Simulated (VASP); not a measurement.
# CaOsO3 (Pm-3m) in VASP: further runs

CaOsO3 is run at these levels: PBEsol; tasks: single point.

All numbers are computed with VASP 6.6.1; they aren't measurements. Logs are shortened: lines on timing, memory, paths and dates and some standing lists are left out, and cuts for length are marked.

## (1) The cell of the first run

Symmetry: Pm-3m, No. 221, cubic system. Conventional cell: a = 3.952 Å, b = 3.952 Å, c = 3.952 Å, α = 90.00°, β = 90.00°, γ = 90.00°. Within 3.7 Å of Ca (site symmetry m-3m) lie 12 O at 2.79 Å and 8 Os at 3.42 Å. Within 2.6 Å of Os (site symmetry m-3m) lie 6 O at 1.98 Å. Within 2.6 Å of O (site symmetry 4/mmm) lie 2 Os at 1.98 Å.

## (2) Single point, PBEsol

INCAR reads:

```
SYSTEM = CaOsO3
  ALGO = Normal
  EDIFF = 1E-7
  ENCUT = 520
  GGA = PS
  ISIF = 2
  ISMEAR = 1
  LASPH = .TRUE.
  LCHARG = .TRUE.
  LELF = .TRUE.
  LREAL = .FALSE.
  LVHAR = .TRUE.
  LWAVE = .FALSE.
  NBANDS = 26
  NELM = 60
  PREC = Accurate
  SIGMA = 0.15
```

KPOINTS reads:

```
k-points
0
G
  6 6 6
  0 0 0
```

POSCAR reads:

```
CaOsO3
1.0
    3.9521630000      0.0000000000      0.0000000000
    0.0000000000      3.9521630000      0.0000000000
    0.0000000000      0.0000000000      3.9521630000
Ca Os O
1 1 3
Direct
    0.0000000000      0.0000000000      0.0000000000
    0.5000000000      0.5000000000      0.5000000000
    0.5000000000      0.5000000000      0.0000000000
    0.5000000000      0.0000000000      0.5000000000
    0.0000000000      0.5000000000      0.5000000000
```

Potentials or basis: VASP PAW PBE potentials, release 64 (Ca_sv, Os, O).

Command:

```console
> cat potpaw_PBE.64/Ca_sv/POTCAR potpaw_PBE.64/Os/POTCAR potpaw_PBE.64/O/POTCAR > POTCAR
> mpirun -np 1 vasp_std > vasp.out
```

OUTCAR:

```text
SYSTEM = CaOsO3
   EDIFF = 1E-7
   ENCUT = 520
   GGA = PS
   ISIF = 2
   ISMEAR = 1
   LASPH = .TRUE.
   LREAL = .FALSE.
   NELM = 60
   PREC = Accurate

 ion  position               nearest neighbor table
   1  0.000  0.000  0.000-
   2  0.500  0.500  0.500-   3 1.98   4 1.98   5 1.98   3 1.98   4 1.98   5 1.98
   3  0.500  0.500  0.000-   2 1.98   2 1.98
   4  0.500  0.000  0.500-   2 1.98   2 1.98
   5  0.000  0.500  0.500-   2 1.98   2 1.98

  LATTYP: Found a simple cubic cell.
 ALAT       =     3.9521630000

  Lattice vectors:

 A1 = (   3.9521630000,   0.0000000000,   0.0000000000)
 A2 = (   0.0000000000,   3.9521630000,   0.0000000000)
 A3 = (   0.0000000000,   0.0000000000,   3.9521630000)

Analysis of symmetry for initial positions (statically):
=====================================================================
 Subroutine PRICEL returns:
 Original cell was already a primitive cell.

 Routine SETGRP: Setting up the symmetry group for a
 simple cubic supercell.

 Subroutine GETGRP returns: Found 48 space group operations
 (whereof 48 operations were pure point group operations)
 out of a pool of 48 trial point group operations.

The static configuration has the point symmetry O_h .

Analysis of symmetry for dynamics (positions and initial velocities):
=====================================================================
 Subroutine PRICEL returns:
 Original cell was already a primitive cell.

 Routine SETGRP: Setting up the symmetry group for a
 simple cubic supercell.

 Subroutine GETGRP returns: Found 48 space group operations
 (whereof 48 operations were pure point group operations)
 out of a pool of 48 trial point group operations.

The dynamic configuration has the point symmetry O_h .

 Subroutine INISYM returns: Found 48 space group operations
 (whereof 48 operations are pure point group operations),
 and found     1 'primitive' translations

----------------------------------------------------------------------------------------

                                     Primitive cell

  volume of cell :      61.7312

  direct lattice vectors                    reciprocal lattice vectors
     3.952163000  0.000000000  0.000000000     0.253026001  0.000000000  0.000000000
     0.000000000  3.952163000  0.000000000     0.000000000  0.253026001  0.000000000
     0.000000000  0.000000000  3.952163000     0.000000000  0.000000000  0.253026001

  length of vectors
     3.952163000  3.952163000  3.952163000     0.253026001  0.253026001  0.253026001

  position of ions in fractional coordinates (direct lattice)
     0.000000000  0.000000000  0.000000000
     0.500000000  0.500000000  0.500000000
     0.500000000  0.500000000  0.000000000
     0.500000000  0.000000000  0.500000000
     0.000000000  0.500000000  0.500000000

  ion indices of the primitive-cell ions
   primitive index   ion index
                 1           1
                 2           2
                 3           3
                 4           4
                 5           5

----------------------------------------------------------------------------------------

 KPOINTS: k-points

Automatic generation of k-mesh.
 Grid dimensions read from file:
 generate k-points for:    6    6    6

 Generating k-lattice:

  Cartesian coordinates                     Fractional coordinates (reciprocal lattice)
     0.042171000  0.000000000  0.000000000     0.166666667  0.000000000  0.000000000
     0.000000000  0.042171000  0.000000000     0.000000000  0.166666667  0.000000000
     0.000000000  0.000000000  0.042171000     0.000000000  0.000000000  0.166666667

  Length of vectors
     0.042171000  0.042171000  0.042171000

  Shift w.r.t. Gamma in fractional coordinates (k-lattice)
     0.000000000  0.000000000  0.000000000

 Subroutine IBZKPT returns following result:
 ===========================================

 Found     20 irreducible k-points:

 Following reciprocal coordinates:
            Coordinates               Weight
  0.000000  0.000000  0.000000      1.000000
  0.166667  0.000000  0.000000      6.000000
  0.333333  0.000000  0.000000      6.000000
  0.500000  0.000000  0.000000      3.000000
  0.166667  0.166667  0.000000     12.000000
  0.333333  0.166667  0.000000     24.000000
[... 12 lines left out ...]
  0.500000  0.500000  0.333333      6.000000
  0.500000  0.500000  0.500000      1.000000
   k-points           NKPTS =     20   k-points in BZ     NKDIM =     20   number of bands    NBANDS=     26
   number of dos      NEDOS =    301   number of ions     NIONS =      5
   total plane-waves  NPLWV =  27000
   dimension x,y,z NGX =    30 NGY =   30 NGZ =   30
   dimension x,y,z NGXF=    60 NGYF=   60 NGZF=   60
   ions per type =               1   1   3
   NGX,Y,Z   is equivalent  to a cutoff of  12.62, 12.62, 12.62 a.u.
   NGXF,Y,Z  is equivalent  to a cutoff of  25.24, 25.24, 25.24 a.u.
 SYSTEM =  CaOsO3
   PREC   = accura    normal or accurate (medium, high low for compatibility)
   ISTART =      0    job   : 0-new  1-cont  2-samecut
   ICHARG =      2    charge: 1-file 2-atom 10-const
   ISPIN  =      1    spin polarized calculation?
   LNONCOLLINEAR =      F non collinear calculations
   LSORBIT =      F    spin-orbit coupling
   LASPH  =      T    aspherical Exc in radial PAW
   ENCUT  =  520.0 eV  38.22 Ry    6.18 a.u.   7.35  7.35  7.35*2*pi/ulx,y,z
   NELM   =     60;   NELMIN=  2; NELMDL= -5     # of ELM steps
   EDIFF  = 0.1E-06   stopping-criterion for ELM
   LREAL  =      F    real-space projection
   EDIFFG = 0.1E-05   stopping-criterion for IOM
   NSW    =      0    number of steps for IOM
   IBRION =     -1    ionic relax: 0-MD 1-quasi-New 2-CG
   NFREE  =      0    steps in history (QN), initial steepest desc. (CG)
   ISIF   =      2    stress and relaxation
   ISYM   =      2    0-nonsym 1-usesym 2-fastsym
   POTIM  = 0.5000    time-step for ionic-motion
   TEBEG  =    0.0;   TEEND  =   0.0 temperature during run
   PSTRESS=    0.0 pullay stress
   NELECT =      36.0000    total number of electrons
   NUPDOWN=      -1.0000    fix difference up-down
   EMIN   =  10.00;   EMAX   =-10.00  energy-range for DOS
   EFERMI =   0.00;   METHOD = LEGACY
   ISMEAR =     1;   SIGMA  =   0.15  broadening in eV -4-tet -1-fermi 0-gaus
   EFERMI_NEDOS =   21; number of points for ismear=-14 and -15
   IALGO  =     38    algorithm
   IMIX   =      4    mixing-type and parameters
     AMIX     =   0.40;   BMIX     =  1.00
     AMIX_MAG =   1.60;   BMIX_MAG =  1.00
  volume/ion in A,a.u.               =      12.35        83.32
  Fermi-wavevector in a.u.,A,eV,Ry     =   1.367752  2.584677 25.453053  1.870747
  Thomas-Fermi vector in A             =   2.493777
   LORBIT       =      0    0 simple, 1 ext, 2 COOP (PROOUT), +10 PAW based schemes
   GGA     = PS    functional components
   LHFCALC =     F    Hartree Fock is set to
   AEXX    =    0.0000 exact exchange contribution
   IVDW    =     0    specifies the selected vdW correction
   LEPSILON=     F    determine dielectric tensor
   LRPA    =     F    only Hartree local field effects (RPA)
 non-spin polarized calculation
 Methfessel and Paxton  Order N= 1 SIGMA  =   0.15
  energy-cutoff  :      520.00
  volume of cell :       61.73
 maximum number of plane-waves:      1675
 NGX is ok and might be reduce to    30
   NGX = 15   NGY = 15   NGZ = 15

 number of electron      35.9999985 magnetization

 Free energy of the ion-electron system (eV)
  ---------------------------------------------------
  ext. energy  EPLUGINS =         0.00000000
  ---------------------------------------------------
  free energy    TOTEN  =       -38.01789504 eV

  energy without entropy =      -38.00240663  energy(sigma->0) =      -38.01273224

 E-fermi :   5.9421     XC(G=0): -11.3941

 val. band max:        5.9384457646   @ k =   0.5000   0.3333   0.0000
 cond. band min:       5.9455464126   @ k =   0.3333   0.3333   0.3333
 fundamental gap:      0.0071006480
 Fermi energy:         5.9420514775

 k-point     1 :       0.0000    0.0000    0.0000
  band No.  band energies     occupation
      1     -35.8058      2.00000
      2     -16.8394      2.00000
      3     -16.8394      2.00000
      4     -16.8394      2.00000
      5     -14.7863      2.00000
      6     -13.7285      2.00000
[... 18 lines left out ...]
     25       9.7649      0.00000
     26       9.7649      0.00000

 k-point     2 :       0.1667    0.0000    0.0000
  band No.  band energies     occupation
      1     -35.8045      2.00000
      2     -16.9016      2.00000
      3     -16.8371      2.00000
      4     -16.8371      2.00000
      5     -14.6273      2.00000
      6     -13.7215      2.00000
[... 18 lines left out ...]
     25       9.6836      0.00000
     26       9.9138      0.00000

 k-point     3 :       0.3333    0.0000    0.0000
  band No.  band energies     occupation
      1     -35.8020      2.00000
      2     -17.0145      2.00000
      3     -16.8325      2.00000
      4     -16.8325      2.00000
      5     -14.3228      2.00000
      6     -13.7063      2.00000
[... 18 lines left out ...]
     25      10.1926      0.00000
     26      10.1943      0.00000

 k-point     4 :       0.5000    0.0000    0.0000
  band No.  band energies     occupation
      1     -35.8007      2.00000
      2     -17.0666      2.00000
      3     -16.8302      2.00000
      4     -16.8302      2.00000
      5     -14.1820      2.00000
      6     -13.6986      2.00000
[... 18 lines left out ...]
     25      10.3184      0.00000
     26      10.3184      0.00000
[... 380 lines left out ...]
      1     -35.7940      2.00000
      2     -16.9335      2.00000
      3     -16.9014      2.00000
      4     -16.8848      2.00000
      5     -13.4907      2.00000
      6     -13.3264      2.00000
[... 18 lines left out ...]
     25      11.1364      0.00000
     26      11.9159      0.00000

 k-point    19 :       0.5000    0.5000    0.3333
  band No.  band energies     occupation
      1     -35.7929      2.00000
      2     -16.9166      2.00000
      3     -16.9166      2.00000
      4     -16.8822      2.00000
      5     -13.4320      2.00000
      6     -13.1635      2.00000
[... 18 lines left out ...]
     25      11.5342      0.00000
     26      11.5688      0.00000

 k-point    20 :       0.5000    0.5000    0.5000
  band No.  band energies     occupation
      1     -35.7917      2.00000
      2     -16.9031      2.00000
      3     -16.9031      2.00000
      4     -16.9031      2.00000
      5     -13.1836      2.00000
      6     -13.1836      2.00000
[... 18 lines left out ...]
     25      11.2013      0.00000
     26      12.5916      0.00000

------------------------ aborting loop because EDIFF is reached ----------------------------------------

  FORCE on cell =-STRESS in cart. coord.  units (eV):
  Direction    XX          YY          ZZ          XY          YZ          ZX
  --------------------------------------------------------------------------------------
  -------------------------------------------------------------------------------------
  Total       -2.7752512     -2.7752512     -2.7752512      0.0000000     -0.0000000      0.0000000
  in kB      -72.0291568    -72.0291568    -72.0291568      0.0000000     -0.0000000      0.0000000
  external PRESSURE =     -72.0291568 kB  Pullay stress =       0.0000000 kB

 VOLUME and BASIS-vectors are now :
 -----------------------------------------------------------------------------
  energy-cutoff  :      520.00
  volume of cell :       61.73
      direct lattice vectors                 reciprocal lattice vectors
     3.952163000  0.000000000  0.000000000     0.253026001  0.000000000  0.000000000
     0.000000000  3.952163000  0.000000000     0.000000000  0.253026001  0.000000000
     0.000000000  0.000000000  3.952163000     0.000000000  0.000000000  0.253026001

 POSITION                                       TOTAL-FORCE (eV/Angst)
 -----------------------------------------------------------------------------------
      0.00000      0.00000      0.00000         0.000000      0.000000      0.000000
      1.97608      1.97608      1.97608         0.000000      0.000000      0.000000
      1.97608      1.97608      0.00000         0.000000      0.000000      0.000000
      1.97608      0.00000      1.97608         0.000000      0.000000      0.000000
      0.00000      1.97608      1.97608         0.000000      0.000000      0.000000
 -----------------------------------------------------------------------------------
    total drift:                                0.000000      0.000000     -0.000000

  FREE ENERGIE OF THE ION-ELECTRON SYSTEM (eV)
  ---------------------------------------------------
  free  energy   TOTEN  =       -38.0178950367 eV

  energy  without entropy=      -38.0024066344  energy(sigma->0) =      -38.01273224
```

Wall time 64 s (1 thread of Intel Xeon 8259CL, shared host); peak memory 0.19 GiB.

What came out:

| Property | Result |
| --- | --- |
| Free energy | -38.0179 eV |
| Pressure | -7.2 GPa |
| Band gap on the k mesh | zero (bands 18 and 19 overlap by 3.95 eV) |

Caveat: the cell stands under tension; the PAW data sets were made with another functional, which shifts forces and pressure a little; spin-orbit coupling is left out, which moves the levels of the heavy elements.

(Continued in part 2 of 3.)
